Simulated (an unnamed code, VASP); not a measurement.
# YSi: VASP beside the unnamed code

One calculation is typed for both programs; each brings its own data sets and cutoff. How far apart do they land? The cell comes out of the VASP series on this material, whose earlier steps may have relaxed, scaled or displaced it; both programs get it as it stands.

Main program and level: unnamed code; plane waves, with VASP 6.6.1 beside it; single point at r2SCAN with rVV10, band structure at r2SCAN with rVV10, spin-orbit coupling and electric field gradients at r2SCAN with rVV10.

## Step 1: The structure

The structure is orthorhombic, space group Cmcm (No. 63). The conventional cell has a = 4.260 Å, b = 10.523 Å, c = 3.852 Å, α = 90.00°, β = 90.00°, γ = 90.00°. Y has 7 Si at 2.95 to 3.11 Å nearest. Si has 2 Si at 2.50 Å and 7 Y at 2.95 to 3.11 Å nearest. Farther neighbours are not listed.

## Step 2: unnamed code: single point, r2SCAN with rVV10

The unnamed code runs on its default PAW (the set named soft_2) files.

With cell and atoms fixed, the geometry can't cause a difference; cores, projectors, grids and the points listed under the comparison can.

input.yaml

```yaml
crystal:
  lattice:
    - [2.1300801255, -5.26161542, 0.0]
    - [2.1300801255, 5.26161542, 0.0]
    - [0.0, 0.0, 3.8524515209]
  atoms:
    - { symbol: "Y", position: [0.1402724738, 0.8597275262, 0.25] }
    - { symbol: "Y", position: [0.8597275262, 0.1402724738, 0.75] }
    - { symbol: Si, position: [0.4244722322, 0.5755277678, 0.25] }
    - { symbol: Si, position: [0.5755277678, 0.4244722322, 0.75] }
hamiltonian:
  xc: r2scan
  pseudopotentials: { kind: paw }
  dispersion: rvv10
kpoints:
  mp_grid: { grid: [8, 8, 9] }
scf:
  occupations: { method: tetrahedron }
output:
  forces: true
  stress: true
  write_density: true
  write_potential: true
  elf: true
  volumetric_format: npy
```

Started as:

```sh
dft run input.yaml --threads 2 --pin off --max-ram 4608MiB --backend cpu --events-out ev --progress --plain --runs-dir out
```

Numbers of over 12 decimals in the logs are rounded to 6 here.

The program printed:

```text
Warning: output.forces, output.stress, relax.cell or npt_langevin: where a Kohn–Sham band that disperses or a degenerate level is filled in part under the method tetrahedron, the forces or the stress that this run publishes need not agree with its energy (scf.occupations.method in the input reference, under Limitations); prefer a smearing scheme for the forces or the stress
Engine: dft, aarch64-unknown-linux-gnu
Pseudopotentials: kind: paw
Pseudopotential: Y, paw, valence charge 11, recommended cutoff 500 eV (meta_gga), Y.paw
Pseudopotential: Si, paw, valence charge 4, recommended cutoff 500 eV (meta_gga), Si.paw
Functional definition: r2SCAN+rVV10
  parameter k0 = 0.174
  parameter k1 = 0.065
  parameter a1 = 4.9479
  exchange = r2scan_x(k0 = k0, k1 = k1, a1 = a1)
  correlation = r2scan_c + rvv10(11.95, 0.0093)
Crystal: 4 atoms, lattice volume = 86.354 Å³
Basis set: ecut = 500 eV, 2199 PW (Γ), exchange–correlation on 192×192×128 points (64 copies of the dense FFT grid, shifted against one another)
Bands: 19, of which v1, the nominal top of the filled ones, is band 15 counted from 1 (14 counted from 0)
Symmetry: 8 space group operations
Space group: Cmcm (ITA 63), of the structure as read, at distance tolerance 4.4e-5 Å
k-points: 105 of 576
Non-local potential: Y, projectors of the file, l = 0: 3, l = 1: 2, l = 2: 2, l = 3: 1
Non-local potential: Si, projectors of the file, l = 0: 2, l = 1: 2, l = 2: 2
PAW form: soft (Blöchl's): semilocal exchange-correlation on the pseudo side does not see the compensation charge
rVV10 density: all electrons in the spheres
PAW frozen core: Y, regenerated for the run's functional (the file was generated under x = pbe(κ = 0.804, μ = 0.219515), c = pbe(β = 0.066725))
PAW frozen core: Si, regenerated for the run's functional (the file was generated under x = pbe(κ = 0.804, μ = 0.219515), c = pbe(β = 0.066725))
PAW one-centre angular grid: Y, 590 points (default); XC on 160 Gauss nodes
PAW one-centre angular grid: Si, 302 points (default); XC on 160 Gauss nodes
Initial density: superposition of atomic densities (neutral atoms: chi_scale 0, normalization atom), corrected by the library's trained network
Initial wavefunctions: pseudopotential atomic-orbital guess
Functional: x = r2scan, c = r2scan + rvv10(b = 11.95, C = 0.0093); τ floored in thin density (d = 2e-4 eV/Å³)
SCF iter   1: F=—  HF=-8997.371521 eV  |F-HF|=—  |Δ(HF+E_count)|=         —  Δρ=5.11e-3  dr2=2.24e-2  dr2_τ=1.81e-2  ethr=1.77e-3  ⟨swp⟩=6.2  Hψ=10920  notcnv=0
preconditioner: auto → Kerker (q_TF=auto, 2.288 Å⁻¹)  [metal: no gap  n_scr=20 (ndim 8)  ℏωp=15.0 eV  f_vac=0.000]
SCF iter   2: F=—  HF=-8997.465938 eV  |F-HF|=—  |Δ(HF+E_count)|=   9.44e-2  Δρ=3.53e-3  dr2=1.25e-2  dr2_τ=1.07e-4  ethr=7.47e-5  ⟨swp⟩=2.3  Hψ=4654  notcnv=0  defer=9
SCF iter   3: F=—  HF=-8997.465481 eV  |F-HF|=—  |Δ(HF+E_count)|=   4.57e-4  Δρ=6.21e-4  dr2=5.62e-4  dr2_τ=1.50e-4  ethr=4.17e-5  ⟨swp⟩=3.1  Hψ=4079  notcnv=0  defer=9
SCF iter   4: F=—  HF=-8997.465682 eV  |F-HF|=—  |Δ(HF+E_count)|=   2.02e-4  Δρ=2.93e-4  dr2=1.57e-4  dr2_τ=2.17e-6  ethr=1.87e-6  ⟨swp⟩=2.8  Hψ=3099  notcnv=0  defer=9
SCF iter   5: F=—  HF=-8997.465662 eV  |F-HF|=—  |Δ(HF+E_count)|=   2.06e-5  Δρ=5.87e-5  dr2=5.83e-6  dr2_τ=1.31e-7  ethr=5.22e-7  ⟨swp⟩=2.8  Hψ=3128  notcnv=0  defer=9
SCF iter   6: F=—  HF=-8997.465662 eV  |F-HF|=—  |Δ(HF+E_count)|=   7.83e-9  Δρ=2.71e-5  dr2=1.27e-6  dr2_τ=2.62e-8  ethr=1.94e-8  ⟨swp⟩=2.3  Hψ=3135  notcnv=0  defer=9
SCF iter   7: F=-8997.465661 eV  HF=-8997.465661 eV  |F-HF|=1.14e-8  |Δ(HF+E_count)|=   1.04e-6  Δρ=4.96e-6  dr2=2.99e-8  dr2_τ=5.56e-10  ethr=3.33e-10  ⟨swp⟩=6.8  Hψ=13652  notcnv=0
SCF 1 converged in 7 iterations: F = -8997.465661 eV  dr2 = 2.99e-8
  greatest PAW one-centre occupation: 0.996 electrons in one spin orbital (limit 2), on the Y atom at site 1 (counted from 0), in its partial waves of l = 0
SCF converged after 7 iterations
Stability not checked: this state was not tested for a lower state beside it, because cold or Methfessel-Paxton smearing, or corrected tetrahedra, fill the levels in a way that the test cannot read (fill_not_monotonic; see scf.lower_state_search)
Free energy (F): -8997.465661 eV
Harris-Foulkes:  -8997.465661 eV  (|F-HF|=1.14e-8)
Internal energy: -8997.465636 eV  (E = F + TS)
E sigma→0 (E₀):  -8997.465661 eV
Entropy (-TS):   -0.000024 eV (-0.006 meV/atom)
Fermi energy:    10.625558 eV
--- Per-component energies (eV) ---
  E_band       = -190.819444
  E_kinetic    = 694.147324
  E_local      = -1179.671419  (includes V_loc(G=0)·N_el)
  E_nonlocal   = 148.354450
  E_hartree    = 384.640735
  E_xc         = -438.074983
  E_vxc        = -547.022816  (∫ρ·V_xc dr)
  E_paw        = -6722.136176  (= ΣΔE_a)
  E_vpaw       = -103.921399  (= ΣTr[D̂ρ^β])
  E_aug_tail   = 0.000011  (compensation charges beyond the density's cutoff)
  E_vtau       = 28.013927  (kinetic-family band-sum trace: ∫τ·v_τ [+ j·A + Jᵃ·Aᵃ] dr)
  E_ewald      = -1884.264806
  E_core_change = -0.460773  (= ΣΔE_core)
  E_smearing   = -0.000024  (= −TS)
  E_closure    = -0.000000  (closes the sum)
  Σ components = -8997.465661   (vs F -8997.465661, Δ=0.00e0)
--- Forces (eV/Å), atoms counted from 1 ---
  atom   1  Y     -0.00000000    -0.03149542     0.00000000
  atom   2  Y      0.00000000     0.03149542     0.00000000
  atom   3  Si    -0.00000000     0.02863467     0.00000000
  atom   4  Si     0.00000000    -0.02863467     0.00000000
  max |Σ_I F_I| component: 0.00e0 eV/Å
--- Stress (GPa, compression-positive) ---
        0.257842      -0.000000      -0.000000
       -0.000000       0.318222       0.000000
       -0.000000       0.000000      -0.764546
  P = ⅓ Tr σ = -0.0628 GPa (-0.628 kbar)
--- Band table (eV; the first three rows and the last of 105) ---
  k-point 0: bands = [... 11 lower, 8.0466, 8.6931, 9.2583, 10.8941, 11.4032, 12.5319, 13.3335, 13.4410]
  k-point 1: bands = [... 11 lower, 7.7137, 8.0372, 10.1077, 10.7787, 10.8061, 12.2896, 13.2255, 13.4283]
  k-point 2: bands = [... 11 lower, 7.9966, 8.0262, 9.8870, 10.2357, 10.7176, 12.1111, 12.8925, 13.4807]
  k-point 104: bands = [... 11 lower, 6.9484, 8.6773, 8.9878, 10.3460, 10.8564, 12.0730, 12.6132, 12.7152]
```

Run time: 19 s. Hardware: 2 threads of Arm Neoverse V1, shared host; peak memory 0.82 GiB; 38 s of CPU time.

Reading the cycles: dr2 is the Hartree energy of the density residual (eV), the measure of convergence; HF is the Harris–Foulkes estimate of the energy, which meets the free energy F at convergence.

The run ends at a pressure of -0.06 GPa, with forces up to 0.031 eV/Å.

[end of part 1 of 3]

[Lines on the potential files, build, host, timing and source positions are cut from VASP's logs without a mark.]

[Logs are printed without paths, hosts, clocks, repeated set-up lines and the standing remarks that a program may print on its own settings, such as how far it seeks lower states.]

[Hosts, paths, dates, database ids (printed as entryN), source tags and the programs' standing remarks are cut or masked in the printed files.]
